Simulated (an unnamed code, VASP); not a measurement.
# ZrSe2 in two plane-wave programs

Wanted: the spread between two codes on one cell, functional and k mesh. The cell is taken from a series of runs on this material, whose earlier steps may have relaxed, scaled, displaced or heated it; both programs get it as it stands.

Main program and level: unnamed code; plane waves, with VASP 6.6.1 beside it; PBEsol.

## Step 1: Starting point

The structure is trigonal, space group P-3m1 (No. 164). Conventional cell: a = 3.766 Å, b = 3.766 Å, c = 6.150 Å, α = 90.00°, β = 90.00°, γ = 120.00°. Nearest to Zr lie 6 Se at 2.68 Å. Nearest to Se lie 3 Zr at 2.68 Å. Farther neighbours and most contacts between anions are not listed.

## Step 2: unnamed code: zone-centre phonons, PBEsol

The unnamed code runs on its default PAW (the set named soft_2) files.

Second derivatives magnify differences that forces hide, and they need a tight electronic threshold.

Input file input.yaml:

```yaml
crystal:
  lattice:
    - [3.7660001901, 0.0, 0.0]
    - [-1.8830000951, 3.2614518353, 0.0]
    - [0.0, 0.0, 6.15]
  atoms:
    - { symbol: Zr, position: [0.0, 0.0, 0.0] }
    - { symbol: Se, position: [0.6666666667, 0.3333333333, 0.7445674044] }
    - { symbol: Se, position: [0.3333333333, 0.6666666667, 0.2554325956] }
kpoints:
  mp_grid: { grid: [12, 12, 6] }
hamiltonian:
  xc: pbesol
scf:
  occupations: { method: gaussian, width: 0.02 }
output:
  eigenvalues: true
phonons:
  method: dfpt
```

The run is started by

```sh
$ dft run input.yaml --threads 8 --pin off --max-ram 14336MiB --backend cpu --events-out ev --progress --plain --runs-dir out
```

Numbers of over 12 decimals in the logs are rounded to 6 here.

The log of the run:

```text
Engine: dft, x86_64-unknown-linux-gnu
Pseudopotentials: kind: paw
Pseudopotential: Zr, paw, valence charge 12, recommended cutoff 420 eV (normal), Zr.paw
Pseudopotential: Se, paw, valence charge 16, recommended cutoff 420 eV (normal), Se.paw
Functional definition: PBEsol
  exchange = pbesol_x
  correlation = pbesol_c
Crystal: 3 atoms, lattice volume = 75.538 Å³
Basis set: ecut = 420 eV, 1473 PW (Γ), exchange–correlation on 54×54×90 points (8 copies of the dense FFT grid, shifted against one another)
Bands: 27, of which v1, the nominal top of the filled ones, is band 22 counted from 1 (21 counted from 0)
Symmetry: 12 space group operations
k-points: 242 of 864 (irreducible under 2 space group operations, time reversal used)
Non-local potential: Zr, projectors of the file, l = 0: 3, l = 1: 2, l = 2: 2, l = 3: 2
Non-local potential: Se, projectors of the file, l = 0: 2, l = 1: 2, l = 2: 3, l = 3: 1
PAW form: soft (Blöchl's): semilocal exchange-correlation on the pseudo side does not see the compensation charge
PAW frozen core: Zr, regenerated for the run's functional, and the local potential with it (the file was generated under x = pbe(κ = 0.804, μ = 0.219515), c = pbe(β = 0.066725))
PAW frozen core: Se, regenerated for the run's functional, and the local potential with it (the file was generated under x = pbe(κ = 0.804, μ = 0.219515), c = pbe(β = 0.066725))
PAW one-centre angular grid: Zr, 590 points (default); XC on 64 Gauss nodes
PAW one-centre angular grid: Se, 590 points (default); XC on 64 Gauss nodes
Initial density: superposition of atomic densities (neutral atoms: chi_scale 0, normalization atom), corrected by the library's trained network
Initial wavefunctions: pseudopotential atomic-orbital guess
Functional: x = pbesol(κ = 0.804, μ = 0.123457), c = pbesol(β = 0.046)
SCF iter   1: F=—  HF=-14981.080134 eV  |F-HF|=—  |Δ(HF+E_count)|=         —  Δρ=2.41e-3  dr2=5.84e-3  ethr=1.77e-3  ⟨swp⟩=6.2  Hψ=25319  notcnv=0
preconditioner: auto → Resta (q_TF=auto, 2.493 Å⁻¹)  ε∞=5.7  [insulator: Δε(μ)=0.178 eV  Ē_g=7.922 eV  σ=0.020 eV  W_gap=1.00  n_scr=22 (ndim 8)  ℏωp=17.1 eV  f_vac=0.053  D(μ)=0.00/eV (n_scr^D=0)  ε∞_Penn≈5.7]
SCF iter   2: F=—  HF=-14981.078937 eV  |F-HF|=—  |Δ(HF+E_count)|=   1.20e-3  Δρ=1.26e-3  dr2=1.02e-3  ethr=1.33e-5  ⟨swp⟩=2.9  Hψ=14658  notcnv=0  defer=240
SCF iter   3: F=—  HF=-14981.079006 eV  |F-HF|=—  |Δ(HF+E_count)|=   6.86e-5  Δρ=6.09e-4  dr2=2.93e-4  ethr=2.31e-6  ⟨swp⟩=1.9  Hψ=7299  notcnv=0  defer=240
SCF iter   4: F=—  HF=-14981.079073 eV  |F-HF|=—  |Δ(HF+E_count)|=   6.77e-5  Δρ=1.07e-4  dr2=1.57e-5  ethr=6.66e-7  ⟨swp⟩=2.0  Hψ=8240  notcnv=0  defer=240
SCF iter   5: F=—  HF=-14981.079083 eV  |F-HF|=—  |Δ(HF+E_count)|=   9.36e-6  Δρ=3.24e-5  dr2=8.57e-7  ethr=3.56e-8  ⟨swp⟩=2.0  Hψ=8226  notcnv=0  defer=240
SCF iter   6: F=—  HF=-14981.079083 eV  |F-HF|=—  |Δ(HF+E_count)|=   5.38e-7  Δρ=1.32e-5  dr2=1.77e-7  ethr=1.95e-9  ⟨swp⟩=2.0  Hψ=11372  notcnv=0  defer=240
SCF iter   7: F=—  HF=-14981.079083 eV  |F-HF|=—  |Δ(HF+E_count)|=   2.69e-7  Δρ=2.97e-6  dr2=1.49e-8  ethr=4.03e-10  ⟨swp⟩=3.0  Hψ=10759  notcnv=0  defer=240
SCF iter   8: F=—  HF=-14981.079083 eV  |F-HF|=—  |Δ(HF+E_count)|=   1.16e-8  Δρ=9.58e-7  dr2=1.33e-9  ethr=3.39e-11  ⟨swp⟩=2.0  Hψ=11374  notcnv=0  defer=240
SCF iter   9: F=—  HF=-14981.079083 eV  |F-HF|=—  |Δ(HF+E_count)|=   1.03e-9  Δρ=2.27e-7  dr2=6.09e-11  ethr=3.03e-12  ⟨swp⟩=3.0  Hψ=10708  notcnv=0  defer=240
SCF iter  10: F=-14981.079083 eV  HF=-14981.079083 eV  |F-HF|=7.28e-12  |Δ(HF+E_count)|=  5.82e-11  Δρ=4.08e-8  dr2=1.69e-12  ethr=1.00e-12  ⟨swp⟩=8.7  Hψ=29011  notcnv=0
SCF 1 converged in 10 iterations: F = -14981.079083 eV  dr2 = 1.69e-12
  greatest PAW one-centre occupation: 1.000 electrons in one spin orbital (limit 2), on the Se atom at site 2 (counted from 0), in its partial waves of l = 2
DFPT response loops at Γ: preconditioner auto → Resta (q_TF=auto, 2.493 Å⁻¹)  ε∞=17.2 (no band partly filled); β = 1.00, the filter's whole step (`scf.mixing.beta` (0.50) is not read by the response loops at its default; to damp them type it under 1.00, their step now; it binds the ground state too); Broyden in place of MSR1
SCF converged after 10 iterations
Free energy (F): -14981.079083 eV
Harris-Foulkes:  -14981.079083 eV  (|F-HF|=7.28e-12)
Internal energy: -14981.079083 eV  (E = F + TS)
E sigma→0 (E₀):  -14981.079083 eV
Fermi energy:    9.072068 eV
--- Per-component energies (eV) ---
  E_band       = -889.270652
  E_kinetic    = 570.272843
  E_local      = -5786.506515  (includes V_loc(G=0)·N_el)
  E_nonlocal   = -1106.125819
  E_hartree    = 2732.367925
  E_xc         = -367.993016
  E_vxc        = -387.605528  (∫ρ·V_xc dr)
  E_paw        = -6634.559215  (= ΣΔE_a)
  E_vpaw       = 355.959682  (= ΣTr[D̂ρ^β])
  E_aug_tail   = -0.001171  (compensation charges beyond the density's cutoff)
  E_ewald      = -4390.716736
  E_core_change = 2.182621  (= ΣΔE_core)
  E_smearing   = -0.000000  (= −TS)
  E_closure    = -0.000000  (closes the sum)
  Σ components = -14981.079083   (vs F -14981.079083, Δ=0.00e0)
--- Band table (eV; the first three rows and the last of 242) ---
  k-point 0: bands = [... 18 lower, 6.2719, 8.9412, 8.9412, 8.9723, 9.9856, 9.9856, 10.3939, 13.2092, ... 1 higher]
  k-point 1: bands = [... 18 lower, 6.2855, 8.3721, 8.8905, 8.8905, 9.9779, 9.9779, 10.6145, 13.3170, ... 1 higher]
  k-point 2: bands = [... 18 lower, 6.3136, 7.3412, 8.7922, 8.7922, 9.9619, 9.9619, 10.7922, 13.5423, ... 1 higher]
  k-point 241: bands = [... 18 lower, 6.3180, 6.4132, 6.8813, 7.3316, 10.4981, 10.7067, 11.7012, 13.1218, ... 1 higher]
--- Phonons (Γ-DFPT): 4 representative perturbations + reference, on 242 of 864 k-points (Σ response iterations 12) ---
  k mesh reduced under 2 symmetry operations, with k and −k counted as one. Each operation leaves every solved perturbation unchanged. A smaller set is not used because it would not reduce the number of displacements times k-points to solve
  ASR residual: 2.671e-5 → 0.000e0 eV/Å²; symmetrization residual: 1.012e-5 eV/Å²
  ASR residual per site (eV/Å²): 2.67e-5 2.03e-5 2.03e-5
  Γ frequencies (cm⁻¹): 0.00 0.00 0.00 106.82 106.82 143.75 143.75 186.53 240.95
  non-analytic LO–TO correction: not included (Born effective charges unavailable; polar crystals: no LO–TO splitting at Γ)
```

Run time: 2.6 min. Hardware: 8 threads of Intel Xeon at 2.50GHz (Skylake/Cascade Lake), shared host; peak memory 1.9 GiB.

Reading the cycles: dr2 is the Hartree energy of the density residual (eV), the measure of convergence; HF is the Harris–Foulkes estimate of the energy, which meets the free energy F at convergence.

[end of part 1 of 2]

[Lines on the potential files, build, host, timing and source positions are cut from VASP's logs without a mark.]

[Logs are printed without paths, hosts, clocks, repeated set-up lines and the standing remarks that a program may print on its own settings, such as how far it seeks lower states.]

[Hosts, paths, dates, database ids (printed as entryN), source tags and the programs' standing remarks are cut or masked in the printed files.]

[VASP runs that did not converge can be left out without a line of their own.]
